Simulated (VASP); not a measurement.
# RbBiO3 (Pm-3m) in VASP: single point with PBEsol

Aim: the single point of RbBiO3 with PBEsol.

Everything below comes from runs of VASP 6.6.1. Logs are shortened: lines on timing, memory, paths and dates and some standing lists are left out, and cuts for length are marked.

**1. The cell of the first run**

Symmetry: Pm-3m, No. 221, cubic system. The conventional cell has a = 4.260 Å, b = 4.260 Å, c = 4.260 Å, α = 90.00°, β = 90.00°, γ = 90.00°. Rb (site symmetry m-3m) has 12 O at 3.01 Å and 8 Bi at 3.69 Å within 4.0 Å. Bi (site symmetry m-3m) has 6 O at 2.13 Å within 2.8 Å. O (site symmetry 4/mmm) has 2 Bi at 2.13 Å within 2.8 Å. Within 2.8 Å of O (site symmetry 4/mmm) lie 2 Bi at 2.13 Å.

**2. Single point, PBEsol**

File INCAR:

```
SYSTEM = RbBiO3
  PREC = Accurate
  ENCUT = 600
  EDIFF = 1E-6
  ISMEAR = 0
  SIGMA = 0.02
  LREAL = .False.
  LASPH = .True.
  NELM = 120
  ALGO = Normal
  ISIF = 2
  LWAVE = .False.
  LCHARG = .True.
  GGA = PS
  LELF = .True.
  LVHAR = .True.
  NBANDS = 100
  GGA_COMPAT = .False.
```

File KPOINTS:

```
Automatic mesh
0
Gamma
  2 2 3
  0.5 0.5 0
```

File POSCAR:

```
RbBiO3
1.0
    8.5196440000      0.0000000000      0.0000000000
    0.0000000000      8.5196440000      0.0000000000
    0.0000000000      0.0000000000      4.2598220000
Rb Bi O
4 4 12
Direct
    0.0000000000      0.0000000000      0.0000000000
    0.0000000000      0.5000000000      0.0000000000
    0.5000000000      0.0000000000      0.0000000000
    0.5000000000      0.5000000000      0.0000000000
    0.2500000000      0.2500000000      0.5000000000
    0.2500000000      0.7500000000      0.5000000000
    0.7500000000      0.2500000000      0.5000000000
    0.7500000000      0.7500000000      0.5000000000
    0.2500000000      0.2500000000      0.0000000000
    0.2500000000      0.0000000000      0.5000000000
    0.0000000000      0.2500000000      0.5000000000
    0.2500000000      0.7500000000      0.0000000000
    0.2500000000      0.5000000000      0.5000000000
    0.0000000000      0.7500000000      0.5000000000
    0.7500000000      0.2500000000      0.0000000000
    0.7500000000      0.0000000000      0.5000000000
    0.5000000000      0.2500000000      0.5000000000
    0.7500000000      0.7500000000      0.0000000000
    0.7500000000      0.5000000000      0.5000000000
    0.5000000000      0.7500000000      0.5000000000
```

Potentials or basis: VASP PAW PBE potentials, release 64 (Rb_sv, Bi_d, O).

Command:

```console
$ cat potpaw_PBE.64/Rb_sv/POTCAR potpaw_PBE.64/Bi_d/POTCAR potpaw_PBE.64/O/POTCAR > POTCAR
$ mpirun -np 1 vasp_std > vasp.out
```

OUTCAR:

```text
SYSTEM = RbBiO3
   PREC = Accurate
   ENCUT = 600
   EDIFF = 1E-6
   ISMEAR = 0
   LREAL = .False.
   LASPH = .True.
   NELM = 120
   ISIF = 2
   GGA = PS

 ion  position               nearest neighbor table
   1  0.000  0.000  0.000-   9 3.01  10 3.01  11 3.01  12 3.01  14 3.01  15 3.01  16 3.01  18 3.01
                            10 3.01  11 3.01  14 3.01  16 3.01   5 3.69   6 3.69   7 3.69   8 3.69
   2  0.000  0.500  0.000-   9 3.01  11 3.01  12 3.01  13 3.01  14 3.01  15 3.01  18 3.01  19 3.01
                            11 3.01  13 3.01  14 3.01  19 3.01   5 3.69   6 3.69   7 3.69   8 3.69
   3  0.500  0.000  0.000-   9 3.01  10 3.01  12 3.01  15 3.01  16 3.01  17 3.01  18 3.01  20 3.01
                            10 3.01  16 3.01  17 3.01  20 3.01   5 3.69   6 3.69   7 3.69   8 3.69
   4  0.500  0.500  0.000-   9 3.01  12 3.01  13 3.01  15 3.01  17 3.01  18 3.01  19 3.01  20 3.01
                            13 3.01  17 3.01  19 3.01  20 3.01   5 3.69   6 3.69   7 3.69   8 3.69
   5  0.250  0.250  0.500-   9 2.13  10 2.13  11 2.13  13 2.13  17 2.13   9 2.13   3 3.69   4 3.69
                             1 3.69   1 3.69   2 3.69   3 3.69   4 3.69   2 3.69
   6  0.250  0.750  0.500-  10 2.13  12 2.13  13 2.13  14 2.13  20 2.13  12 2.13   3 3.69   4 3.69
                             1 3.69   1 3.69   2 3.69   3 3.69   4 3.69   2 3.69
   7  0.750  0.250  0.500-  11 2.13  15 2.13  16 2.13  17 2.13  19 2.13  15 2.13   3 3.69   4 3.69
                             1 3.69   1 3.69   2 3.69   3 3.69   4 3.69   2 3.69
   8  0.750  0.750  0.500-  14 2.13  16 2.13  18 2.13  19 2.13  20 2.13  18 2.13   3 3.69   4 3.69
                             1 3.69   1 3.69   2 3.69   3 3.69   4 3.69   2 3.69
   9  0.250  0.250  0.000-   5 2.13   5 2.13   3 3.01   4 3.01   1 3.01   2 3.01
  10  0.250  0.000  0.500-   5 2.13   6 2.13   1 3.01   3 3.01   1 3.01   3 3.01
  11  0.000  0.250  0.500-   5 2.13   7 2.13   1 3.01   2 3.01   1 3.01   2 3.01
  12  0.250  0.750  0.000-   6 2.13   6 2.13   3 3.01   4 3.01   1 3.01   2 3.01
  13  0.250  0.500  0.500-   5 2.13   6 2.13   2 3.01   4 3.01   2 3.01   4 3.01
  14  0.000  0.750  0.500-   6 2.13   8 2.13   1 3.01   2 3.01   1 3.01   2 3.01
  15  0.750  0.250  0.000-   7 2.13   7 2.13   3 3.01   4 3.01   1 3.01   2 3.01
  16  0.750  0.000  0.500-   7 2.13   8 2.13   1 3.01   3 3.01   1 3.01   3 3.01
  17  0.500  0.250  0.500-   5 2.13   7 2.13   3 3.01   4 3.01   3 3.01   4 3.01
  18  0.750  0.750  0.000-   8 2.13   8 2.13   3 3.01   4 3.01   1 3.01   2 3.01
  19  0.750  0.500  0.500-   7 2.13   8 2.13   2 3.01   4 3.01   2 3.01   4 3.01
  20  0.500  0.750  0.500-   6 2.13   8 2.13   3 3.01   4 3.01   3 3.01   4 3.01

  LATTYP: Found a simple tetragonal cell.
 ALAT       =     8.5196440000
 C/A-ratio  =     0.5000000000

  Lattice vectors:

 A1 = (   8.5196440000,   0.0000000000,   0.0000000000)
 A2 = (   0.0000000000,   8.5196440000,   0.0000000000)
 A3 = (   0.0000000000,   0.0000000000,   4.2598220000)

Analysis of symmetry for initial positions (statically):
=====================================================================
 Subroutine PRICEL returns following result:

  LATTYP: Found a simple cubic cell.
 ALAT       =     4.2598220000

  Lattice vectors:

 A1 = (   4.2598220000,   0.0000000000,   0.0000000000)
[... 146 lines left out ...]
   AEXX    =    0.0000 exact exchange contribution
   IVDW    =     0    specifies the selected vdW correction
   LEPSILON=     F    determine dielectric tensor
   LRPA    =     F    only Hartree local field effects (RPA)
 non-spin polarized calculation
 Gauss-broadening in eV      SIGMA  =   0.02
  energy-cutoff  :      600.00
  volume of cell :      309.20
 maximum number of plane-waves:     10330
 NGX is ok and might be reduce to    70
   NGX = 35   NGY = 35   NGZ = 17

 number of electron     167.9999959 magnetization

 Free energy of the ion-electron system (eV)
  ---------------------------------------------------
  ext. energy  EPLUGINS =         0.00000000
  ---------------------------------------------------
  free energy    TOTEN  =      -105.93839889 eV

  energy without entropy =     -105.93086875  energy(sigma->0) =     -105.93463382

 E-fermi :   2.5035     XC(G=0): -10.5647

 val. band max:        2.5034761757   @ k =   0.2500   0.2500   0.3333
 cond. band min:       3.4063237063   @ k =   0.2500   0.2500   0.3333
 fundamental gap:      0.9028475306
 Fermi energy:         2.5034799539

 k-point     1 :       0.2500    0.2500    0.0000
  band No.  band energies     occupation
      1     -20.9744      2.00000
      2     -20.9503      2.00000
      3     -20.9503      2.00000
      4     -20.9347      2.00000
      5     -19.7722      2.00000
      6     -19.7636      2.00000
[... 88 lines left out ...]
     95      10.7010      0.00000
     96      11.5007      0.00000

 k-point     2 :       0.2500    0.2500    0.3333
  band No.  band energies     occupation
      1     -20.9504      2.00000
      2     -20.9338      2.00000
      3     -20.9338      2.00000
      4     -20.9188      2.00000
      5     -19.7334      2.00000
      6     -19.6676      2.00000
[... 88 lines left out ...]
     95      10.0775      0.00000
     96      10.3944      0.00000
 [bands above 96 left out]

------------------------ aborting loop because EDIFF is reached ----------------------------------------

  FORCE on cell =-STRESS in cart. coord.  units (eV):
  Direction    XX          YY          ZZ          XY          YZ          ZX
  --------------------------------------------------------------------------------------
  -------------------------------------------------------------------------------------
  Total       -2.2996913     -2.2996913     -1.9953119      0.0000000     -0.0000000      0.0000000
  in kB      -11.9164194    -11.9164194    -10.3392020      0.0000000     -0.0000000      0.0000000
  external PRESSURE =     -11.3906802 kB  Pullay stress =       0.0000000 kB

 VOLUME and BASIS-vectors are now :
 -----------------------------------------------------------------------------
  energy-cutoff  :      600.00
  volume of cell :      309.20
      direct lattice vectors                 reciprocal lattice vectors
     8.519644000  0.000000000  0.000000000     0.117375796  0.000000000  0.000000000
     0.000000000  8.519644000  0.000000000     0.000000000  0.117375796  0.000000000
     0.000000000  0.000000000  4.259822000     0.000000000  0.000000000  0.234751593

 POSITION                                       TOTAL-FORCE (eV/Angst)
 -----------------------------------------------------------------------------------
      0.00000      0.00000      0.00000        -0.000000     -0.000000     -0.000000
      0.00000      4.25982      0.00000        -0.000000     -0.000000     -0.000000
      4.25982      0.00000      0.00000        -0.000000     -0.000000     -0.000000
      4.25982      4.25982      0.00000        -0.000000      0.000000     -0.000000
      2.12991      2.12991      2.12991        -0.000000     -0.000000     -0.000000
      2.12991      6.38973      2.12991         0.000000      0.000000     -0.000000
[... 12 lines left out ...]
      6.38973      4.25982      2.12991        -0.000000     -0.000000     -0.000000
      4.25982      6.38973      2.12991        -0.000000     -0.000000     -0.000000
 -----------------------------------------------------------------------------------
    total drift:                                0.000000     -0.000000     -0.000000

  FREE ENERGIE OF THE ION-ELECTRON SYSTEM (eV)
  ---------------------------------------------------
  free  energy   TOTEN  =      -105.9383988885 eV

  energy  without entropy=     -105.9308687525  energy(sigma->0) =     -105.93463382
```

OSZICAR:

```text
N       E                     dE             d eps       ncg     rms          rms(c)
DAV:   1     0.232077025861E+04    0.23208E+04   -0.89529E+04   400   0.209E+03
DAV:   2     0.267164405086E+03   -0.20536E+04   -0.19846E+04   440   0.551E+02
DAV:   3    -0.939379002150E+02   -0.36110E+03   -0.35144E+03   444   0.238E+02
DAV:   4    -0.121086611187E+03   -0.27149E+02   -0.26751E+02   528   0.638E+01
DAV:   5    -0.122494817961E+03   -0.14082E+01   -0.14050E+01   664   0.128E+01    0.240E+01
DAV:   6    -0.106006502023E+03    0.16488E+02   -0.75103E+01   604   0.580E+01    0.111E+01
DAV:   7    -0.106179459217E+03   -0.17296E+00   -0.76450E+00   448   0.902E+00    0.641E+00
DAV:   8    -0.106070389406E+03    0.10907E+00   -0.13617E+00   504   0.494E+00    0.261E+00
DAV:   9    -0.105949155113E+03    0.12123E+00   -0.31572E-01   584   0.245E+00    0.913E-01
DAV:  10    -0.105937368262E+03    0.11787E-01   -0.11442E-01   584   0.124E+00    0.310E-01
DAV:  11    -0.105938217829E+03   -0.84957E-03   -0.10428E-02   520   0.393E-01    0.172E-01
DAV:  12    -0.105938423594E+03   -0.20576E-03   -0.23820E-03   552   0.181E-01    0.406E-02
DAV:  13    -0.105938412588E+03    0.11005E-04   -0.44011E-04   592   0.834E-02    0.333E-02
DAV:  14    -0.105938399198E+03    0.13390E-04   -0.83650E-05   632   0.364E-02    0.719E-03
DAV:  15    -0.105938399700E+03   -0.50158E-06   -0.11978E-05   448   0.145E-02    0.482E-03
DAV:  16    -0.105938398888E+03    0.81123E-06   -0.14143E-06   272   0.418E-03
   1 F= -.10593840E+03 E0= -.10593463E+03  d E =-.753014E-02
```

Wall time 1.9 min (1 thread of Intel Xeon Platinum 8375C at 2.90GHz (Ice Lake), shared host); peak memory 0.45 GiB.

What came out:

* Free energy: -105.9384 eV
* Pressure: -1.1 GPa
* Band gap on the k mesh: zero (bands 84 and 85 overlap by 0.05 eV)

Caveat: the k points lie up to 0.49 Å⁻¹ apart; the PAW data sets were made with another functional, which shifts forces and pressure a little; spin-orbit coupling is left out, which moves the levels of the heavy elements.
